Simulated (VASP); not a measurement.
# Sr3Mg (Pm-3m) in VASP: a series of runs

Aim: see how the results for Sr3Mg move with the level of theory and the settings. Levels: PBEsol+D3(BJ), BLYP+D3(BJ), PBEsol. Tasks: single point, relaxation of cell and atoms.

All numbers are computed with VASP 6.6.1; they aren't measurements. Logs are shortened: lines on timing, memory, paths and dates and some standing lists are left out, and cuts for length are marked.

### Step 1. The crystal as given

It takes space group Pm-3m (No. 221, cubic). The conventional cell has a = 5.449 Å, b = 5.449 Å, c = 5.449 Å, α = 90.00°, β = 90.00°, γ = 90.00°. Sr (site symmetry 4/mmm) is surrounded by 8 Sr at 3.85 Å and 4 Mg at 3.85 Å. Around Mg (site symmetry m-3m) lie 12 Sr at 3.85 Å.

The cell comes from a database or a generator and needn't be the stable form of this composition.

### Step 2. Single point, PBEsol+D3(BJ)

The input, INCAR:

```
ALGO = Normal
EDIFF = 1E-6
ENCUT = 520
GGA = PS
ISIF = 2
ISMEAR = 0
IVDW = 12
LASPH = True
LCHARG = True
LELF = True
LREAL = False
LVHAR = True
LWAVE = False
NBANDS = 24
NELM = 100
PREC = Accurate
SIGMA = 0.1
```

The input, KPOINTS:

```
k-points
0
Gamma
  5 5 5
```

The input, POSCAR:

```
Sr3Mg
1.0
    5.4490420431      0.0000000000      0.0000000000
    0.0000000000      5.4490420431      0.0000000000
    0.0000000000      0.0000000000      5.4490420431
Sr Mg
3 1
Direct
    0.5000000000      0.5000000000      0.0000000000
    0.5000000000      0.0000000000      0.5000000000
    0.0000000000      0.5000000000      0.5000000000
    0.0000000000      0.0000000000      0.0000000000
```

Potentials or basis: VASP PAW PBE potentials, release 64 (Sr_sv, Mg).

Command:

```console
$ cat potpaw_PBE.64/Sr_sv/POTCAR potpaw_PBE.64/Mg/POTCAR > POTCAR
$ mpirun -np 1 vasp_std > vasp.out
```

OUTCAR:

```text
EDIFF = 1E-6
   ENCUT = 520
   GGA = PS
   ISIF = 2
   ISMEAR = 0
   IVDW = 12
   LASPH = True
   LREAL = False
   NELM = 100
   PREC = Accurate
 IVDW          = 12

 ion  position               nearest neighbor table
   1  0.500  0.500  0.000-   2 3.85   3 3.85   4 3.85   2 3.85   3 3.85   2 3.85   4 3.85   2 3.85
                             3 3.85   4 3.85   3 3.85   4 3.85
   2  0.500  0.000  0.500-   1 3.85   3 3.85   4 3.85   1 3.85   4 3.85   1 3.85   3 3.85   1 3.85
                             3 3.85   4 3.85   4 3.85   3 3.85
   3  0.000  0.500  0.500-   1 3.85   2 3.85   4 3.85   1 3.85   4 3.85   2 3.85   4 3.85   4 3.85
                             1 3.85   2 3.85   1 3.85   2 3.85
   4  0.000  0.000  0.000-   1 3.85   2 3.85   3 3.85   2 3.85   3 3.85   1 3.85   3 3.85   3 3.85
                             1 3.85   2 3.85   2 3.85   1 3.85

  LATTYP: Found a simple cubic cell.
 ALAT       =     5.4490420431

  Lattice vectors:

 A1 = (   5.4490420431,   0.0000000000,   0.0000000000)
 A2 = (   0.0000000000,   5.4490420431,   0.0000000000)
 A3 = (   0.0000000000,   0.0000000000,   5.4490420431)

Analysis of symmetry for initial positions (statically):
=====================================================================
 Subroutine PRICEL returns:
 Original cell was already a primitive cell.

 Routine SETGRP: Setting up the symmetry group for a
 simple cubic supercell.

 Subroutine GETGRP returns: Found 48 space group operations
[... 9 lines left out ...]

 Routine SETGRP: Setting up the symmetry group for a
 simple cubic supercell.

 Subroutine GETGRP returns: Found 48 space group operations
[... 11 lines left out ...]
                                     Primitive cell

  volume of cell :     161.7933

  direct lattice vectors                    reciprocal lattice vectors
     5.449042043  0.000000000  0.000000000     0.183518496  0.000000000  0.000000000
     0.000000000  5.449042043  0.000000000     0.000000000  0.183518496  0.000000000
     0.000000000  0.000000000  5.449042043     0.000000000  0.000000000  0.183518496

  length of vectors
     5.449042043  5.449042043  5.449042043     0.183518496  0.183518496  0.183518496

  position of ions in fractional coordinates (direct lattice)
     0.500000000  0.500000000  0.000000000
     0.500000000  0.000000000  0.500000000
     0.000000000  0.500000000  0.500000000
     0.000000000  0.000000000  0.000000000

  ion indices of the primitive-cell ions
   primitive index   ion index
                 1           1
                 2           2
                 3           3
                 4           4

----------------------------------------------------------------------------------------

 KPOINTS: k-points

Automatic generation of k-mesh.
 Grid dimensions read from file:
 generate k-points for:    5    5    5

 Generating k-lattice:

  Cartesian coordinates                     Fractional coordinates (reciprocal lattice)
     0.036703699  0.000000000  0.000000000     0.200000000  0.000000000  0.000000000
     0.000000000  0.036703699  0.000000000     0.000000000  0.200000000  0.000000000
     0.000000000  0.000000000  0.036703699     0.000000000  0.000000000  0.200000000

  Length of vectors
     0.036703699  0.036703699  0.036703699

  Shift w.r.t. Gamma in fractional coordinates (k-lattice)
     0.000000000  0.000000000  0.000000000

 Subroutine IBZKPT returns following result:
 ===========================================

 Found     10 irreducible k-points:

 Following reciprocal coordinates:
            Coordinates               Weight
  0.000000  0.000000  0.000000      1.000000
  0.200000  0.000000  0.000000      6.000000
  0.400000  0.000000  0.000000      6.000000
  0.200000  0.200000  0.000000     12.000000
  0.400000  0.200000  0.000000     24.000000
  0.400000  0.400000  0.000000     12.000000
  0.200000  0.200000  0.200000      8.000000
  0.400000  0.200000  0.200000     24.000000
  0.400000  0.400000  0.200000     24.000000
  0.400000  0.400000  0.400000      8.000000
   k-points           NKPTS =     10   k-points in BZ     NKDIM =     10   number of bands    NBANDS=     24
   number of dos      NEDOS =    301   number of ions     NIONS =      4
   total plane-waves  NPLWV =  74088
   dimension x,y,z NGX =    42 NGY =   42 NGZ =   42
   dimension x,y,z NGXF=    84 NGYF=   84 NGZF=   84
   ions per type =               3   1
   NGX,Y,Z   is equivalent  to a cutoff of  12.81, 12.81, 12.81 a.u.
   NGXF,Y,Z  is equivalent  to a cutoff of  25.63, 25.63, 25.63 a.u.
 SYSTEM =  unknown system
   PREC   = accura    normal or accurate (medium, high low for compatibility)
   ISTART =      0    job   : 0-new  1-cont  2-samecut
   ICHARG =      2    charge: 1-file 2-atom 10-const
   ISPIN  =      1    spin polarized calculation?
   LNONCOLLINEAR =      F non collinear calculations
   LSORBIT =      F    spin-orbit coupling
   LASPH  =      T    aspherical Exc in radial PAW
[... 58 lines left out ...]

 k-point     1 :       0.0000    0.0000    0.0000
  band No.  band energies     occupation
      1     -34.0499      2.00000
      2     -33.9943      2.00000
      3     -33.9943      2.00000
      4     -16.2539      2.00000
      5     -16.2539      2.00000
      6     -16.2539      2.00000
[... 16 lines left out ...]
     23       5.6549      0.00000
     24       5.6549      0.00000

 k-point     2 :       0.2000    0.0000    0.0000
  band No.  band energies     occupation
      1     -34.0452      2.00000
      2     -33.9989      2.00000
      3     -33.9942      2.00000
      4     -16.2347      2.00000
      5     -16.2347      2.00000
      6     -16.2239      2.00000
[... 16 lines left out ...]
     23       5.2878      0.00000
     24       5.7678      0.00000

 k-point     3 :       0.4000    0.0000    0.0000
  band No.  band energies     occupation
      1     -34.0344      2.00000
      2     -34.0097      2.00000
      3     -33.9942      2.00000
      4     -16.1948      2.00000
      5     -16.1948      2.00000
      6     -16.1417      2.00000
[... 16 lines left out ...]
     23       4.5626      0.00000
     24       4.6839      0.00000

 k-point     4 :       0.2000    0.2000    0.0000
  band No.  band energies     occupation
      1     -34.0409      2.00000
      2     -34.0006      2.00000
      3     -33.9967      2.00000
      4     -16.2477      2.00000
      5     -16.2147      2.00000
      6     -16.1727      2.00000
[... 16 lines left out ...]
     23       5.0400      0.00000
     24       5.7490      0.00000

 k-point     5 :       0.4000    0.2000    0.0000
  band No.  band energies     occupation
      1     -34.0307      2.00000
      2     -34.0098      2.00000
      3     -33.9976      2.00000
      4     -16.2203      2.00000
      5     -16.1721      2.00000
      6     -16.1397      2.00000
[... 16 lines left out ...]
     23       4.4324      0.00000
     24       4.9263      0.00000

 k-point     6 :       0.4000    0.4000    0.0000
  band No.  band energies     occupation
      1     -34.0217      2.00000
      2     -34.0109      2.00000
      3     -34.0054      2.00000
      4     -16.2335      2.00000
      5     -16.1978      2.00000
      6     -16.1171      2.00000
[... 16 lines left out ...]
     23       4.3569      0.00000
     24       4.9026      0.00000

 k-point     7 :       0.2000    0.2000    0.2000
  band No.  band energies     occupation
      1     -34.0370      2.00000
      2     -34.0006      2.00000
      3     -34.0006      2.00000
      4     -16.2734      2.00000
      5     -16.1640      2.00000
      6     -16.1640      2.00000
[... 16 lines left out ...]
     23       5.0212      0.00000
     24       5.7196      0.00000

 k-point     8 :       0.4000    0.2000    0.2000
  band No.  band energies     occupation
      1     -34.0277      2.00000
      2     -34.0098      2.00000
      3     -34.0005      2.00000
      4     -16.2673      2.00000
      5     -16.1539      2.00000
      6     -16.1457      2.00000
[... 16 lines left out ...]
     23       4.7496      0.00000
     24       5.3843      0.00000

 k-point     9 :       0.4000    0.4000    0.2000
  band No.  band energies     occupation
      1     -34.0201      2.00000
      2     -34.0108      2.00000
      3     -34.0069      2.00000
      4     -16.2975      2.00000
      5     -16.2026      2.00000
      6     -16.1479      2.00000
[... 16 lines left out ...]
     23       4.8064      0.00000
     24       5.2164      0.00000

 k-point    10 :       0.4000    0.4000    0.4000
  band No.  band energies     occupation
      1     -34.0161      2.00000
      2     -34.0108      2.00000
      3     -34.0108      2.00000
      4     -16.3593      2.00000
      5     -16.2041      2.00000
      6     -16.2011      2.00000
[... 16 lines left out ...]
     23       4.8014      0.00000
     24       5.1328      0.00000

------------------------ aborting loop because EDIFF is reached ----------------------------------------

 Edisp (eV)   -1.06483

 E8    (eV) :    -0.7947

  FORCE on cell =-STRESS in cart. coord.  units (eV):
  Direction    XX          YY          ZZ          XY          YZ          ZX
  --------------------------------------------------------------------------------------
  -------------------------------------------------------------------------------------
  Total       0.01172     0.01172     0.01172     0.00000    -0.00000    -0.00000
  in kB       0.11604     0.11604     0.11604     0.00000    -0.00000    -0.00000
  external pressure =        0.12 kB  Pullay stress =        0.00 kB

 VOLUME and BASIS-vectors are now :
 -----------------------------------------------------------------------------
  energy-cutoff  :      520.00
  volume of cell :      161.79
      direct lattice vectors                 reciprocal lattice vectors
     5.449042043  0.000000000  0.000000000     0.183518496  0.000000000  0.000000000
     0.000000000  5.449042043  0.000000000     0.000000000  0.183518496  0.000000000
     0.000000000  0.000000000  5.449042043     0.000000000  0.000000000  0.183518496

 POSITION                                       TOTAL-FORCE (eV/Angst)
 -----------------------------------------------------------------------------------
      2.72452      2.72452      0.00000         0.000000      0.000000      0.000000
      2.72452      0.00000      2.72452         0.000000      0.000000      0.000000
      0.00000      2.72452      2.72452         0.000000      0.000000      0.000000
      0.00000      0.00000      0.00000         0.000000      0.000000      0.000000
 -----------------------------------------------------------------------------------
    total drift:                                0.000000     -0.000000     -0.000000

  FREE ENERGIE OF THE ION-ELECTRON SYSTEM (eV)
  ---------------------------------------------------
  free  energy   TOTEN  =        -8.1569528873 eV

  energy  without entropy=       -8.1225610664  energy(sigma->0) =       -8.13975698
```

Run time: 35 s. Hardware: 1 thread of Intel Xeon 6975P-C, shared host; peak memory 0.27 GiB.

What came out:

```
Free energy                : -8.1570 eV
Pressure                   : 0.0 GPa
Band gap on the k mesh     : none (metal or under the smearing width)
Dispersion energy per atom : -0.266 eV
```

Caveat: the PAW data sets were made with another functional, which shifts forces and pressure a little; pairwise dispersion overbinds metals, which lowers pressure and volume.

### Step 3. Single point, BLYP+D3(BJ)

This run uses another cell than the first one, of 40.78 Å³/atom, 1.008 times its volume.

The input, INCAR:

```
PREC = Accurate
ENCUT = 520
EDIFF = 1E-6
ISMEAR = 0
SIGMA = 0.1
LREAL = F
LASPH = T
NELM = 60
ALGO = Normal
ISIF = 2
LWAVE = F
LCHARG = F
GGA = B5
ALDAX = 1.0
AGGAX = 1.0
AGGAC = 1.0
ALDAC = 0.0
IVDW = 12
VDW_S6 = 1.0
VDW_S8 = 2.6996
VDW_A1 = 0.4298
VDW_A2 = 4.2359
NBANDS = 24
```

The input, KPOINTS:

```
Automatic mesh
0
Gamma
  5 5 5
```

The input, POSCAR:

```
Sr3Mg
1.0
    5.4640857152      0.0000000000      0.0000000000
    0.0000000000      5.4640857152      0.0000000000
    0.0000000000      0.0000000000      5.4640857152
Sr Mg
3 1
Direct
    0.5000000000      0.5000000000      0.0000000000
    0.5000000000      0.0000000000      0.5000000000
    0.0000000000      0.5000000000      0.5000000000
    0.0000000000      0.0000000000      0.0000000000
```

Potentials or basis: VASP PAW PBE potentials, release 64 (Sr_sv, Mg).

Command:

```console
$ cat potpaw_PBE.64/Sr_sv/POTCAR potpaw_PBE.64/Mg/POTCAR > POTCAR
$ mpirun -np 1 vasp_std > vasp.out
```

Run time: 66 s. Hardware: 1 thread of Intel Xeon 6975P-C, shared host; peak memory 0.27 GiB.

Results (log left out):

```yaml
Free_energy: -5.7166 eV
Pressure: 0.0 GPa
Band_gap_on_the_k_mesh: none (metal or under the smearing width)
Dispersion_energy_per_atom: -0.591 eV
```

Levels at points of the mesh, in eV from the Fermi level:
```
           k point  band 12  band 13  band 14  band 15  band 16  band 17  band 18  band 19  band 20  band 21
(0.00, 0.00, 0.00)   -18.20    -4.32    -1.42    -0.09    -0.09     0.66     0.66     0.66     1.20     1.20
```

Caveat: the PAW data sets were made with another functional, which shifts forces and pressure a little; pairwise dispersion overbinds metals, which lowers pressure and volume.

### Step 4. Single point, PBEsol

This run uses another cell than the first one, of 43.02 Å³/atom, 1.063 times its volume.

The input, INCAR:

```
SYSTEM = Sr3Mg
PREC = Accurate
ENCUT = 520
EDIFF = 1E-6
ISMEAR = 0
SIGMA = 0.1
LREAL = .False.
LASPH = .True.
NELM = 80
ALGO = Normal
ISIF = 2
LWAVE = .False.
LCHARG = .False.
GGA = PS
NBANDS = 24
```

The input, KPOINTS:

```
Automatic mesh
0
Gamma
  5 5 5
  0 0 0
```

The input, POSCAR:

```
Sr3Mg
1.0
    5.5619707471      0.0000000000      0.0000000000
    0.0000000000      5.5619707471      0.0000000000
    0.0000000000      0.0000000000      5.5619707471
Sr Mg
3 1
Direct
    0.5000000000      0.5000000000      0.0000000000
    0.5000000000      0.0000000000      0.5000000000
    0.0000000000      0.5000000000      0.5000000000
    0.0000000000      0.0000000000      0.0000000000
```

Command:

```console
$ cat potpaw_PBE.64/Sr_sv/POTCAR potpaw_PBE.64/Mg/POTCAR > POTCAR
$ mpirun -np 1 vasp_std > vasp.out
```

Run time: 41 s. Hardware: 1 thread of Intel Xeon 6975P-C, shared host; peak memory 0.26 GiB.

It converged, with:

| Item | Value |
| --- | --- |
| Free energy | -7.1278 eV |
| Pressure | 0.0 GPa |
| Band gap on the k mesh | none (metal or under the smearing width) |

Levels at points of the mesh, in eV from the Fermi level:
```csv
k point,band 14,band 15,band 16,band 17,band 18,band 19
"(0.00, 0.00, 0.00)",-1.29,-0.06,-0.06,0.73,0.73,0.73
```

Caveat: the PAW data sets were made with another functional, which shifts forces and pressure a little.

### Step 5. Relaxation of cell and atoms, BLYP+D3(BJ)

This run uses another cell than the first one, of 45.10 Å³/atom, 1.115 times its volume.

The input, INCAR:

```
PREC = Accurate
ENCUT = 600
EDIFF = 1E-7
ISMEAR = 0
SIGMA = 0.1
LREAL = False
LASPH = True
NELM = 100
ALGO = Normal
ISIF = 3
LWAVE = False
LCHARG = False
GGA = B5
ALDAX = 1.0
AGGAX = 1.0
AGGAC = 1.0
ALDAC = 0.0
IVDW = 12
VDW_S6 = 1.0
VDW_S8 = 2.6996
VDW_A1 = 0.4298
VDW_A2 = 4.2359
IBRION = 2
NSW = 100
EDIFFG = -0.01
```

The input, KPOINTS:

```
Automatic mesh
0
Gamma
  5 5 5
```

The input, POSCAR:

```
Sr3Mg
1.0
    5.6502200000      0.0000000000      0.0000000000
    0.0000000000      5.6502200000      0.0000000000
    0.0000000000      0.0000000000      5.6502200000
Sr Mg
3 1
Direct
    0.5000000000      0.5000000000      0.0000000000
    0.5000000000      0.0000000000      0.5000000000
    0.0000000000      0.5000000000      0.5000000000
    0.0000000000      0.0000000000      0.0000000000
```

Command:

```console
$ cat potpaw_PBE.64/Sr_sv/POTCAR potpaw_PBE.64/Mg/POTCAR > POTCAR
$ mpirun -np 1 vasp_std > vasp.out
```

It took 4 min on 1 thread of Intel Xeon 6975P-C, shared host; peak memory 0.37 GiB.

Results (log left out):

* Free energy: -5.7171 eV
* Relaxed volume: 40.88 Å³/atom
* Relaxed cell: a = 5.468 Å, b = 5.468 Å, c = 5.468 Å, α = 90.00°, β = 90.00°, γ = 90.00°
* Space group after relaxing (to 0.05 Å): Pm-3m (No. 221)
* Energy gained by relaxing: 19.3 meV/atom
* Ionic steps: 3
* Pressure after relaxing: 0.0 GPa
* Band gap on the k mesh: none (metal or under the smearing width)
* Dispersion energy per atom: -0.590 eV

The path:
```
step  energy change (eV)  largest force (eV/Å)  pressure (GPa)  volume (Å³)
   1              0.0000                0.0000           -1.35       180.38
   2             -0.0614                0.0000           -0.66       170.68
   3             -0.0771                0.0000           -0.03       163.51
```

Final structure:
```
Sr Mg
1.0
     5.46826    0.00000    0.00000
     0.00000    5.46826    0.00000
     0.00000    0.00000    5.46826
Sr Mg
3 1
Cartesian
  2.7341 2.7341 0.0000
  2.7341 0.0000 2.7341
  0.0000 2.7341 2.7341
  0.0000 0.0000 0.0000
```

Levels at points of the mesh, in eV from the Fermi level:
```
           k point  band 14  band 15  band 16  band 17  band 18  band 19
(0.00, 0.00, 0.00)    -1.42    -0.08    -0.08     0.66     0.66     0.66
```

Caveat: the PAW data sets were made with another functional, which shifts forces and pressure a little; pairwise dispersion overbinds metals, which lowers pressure and volume.

### Step 6. Overview

```csv
task,level,cell,cutoff (eV),gap on the mesh (eV),pressure (GPa)
single point,PBEsol+D3(BJ),"Pm-3m, 40.45 Å³/atom",520,none,0.0
single point,BLYP+D3(BJ),"Pm-3m, 40.78 Å³/atom",520,none,0.0
single point,PBEsol,"Pm-3m, 43.02 Å³/atom",520,none,0.0
relaxation of cell and atoms,BLYP+D3(BJ),relaxed,600,none,0.0
```

Alike in all rows: potentials or basis VASP PAW PBE potentials, release 64 (Sr_sv, Mg); no spin polarisation; k mesh 5 × 5 × 5; smearing gaussian 0.1 eV.

Every run on the cell as given and a fine mesh finds a metal.

Caveats: the PAW data sets were made with another functional, which shifts forces and pressure a little; pairwise dispersion overbinds metals, which lowers pressure and volume (some runs).

Total energies depend on the potentials used, so only differences within one code and one set of settings carry meaning.
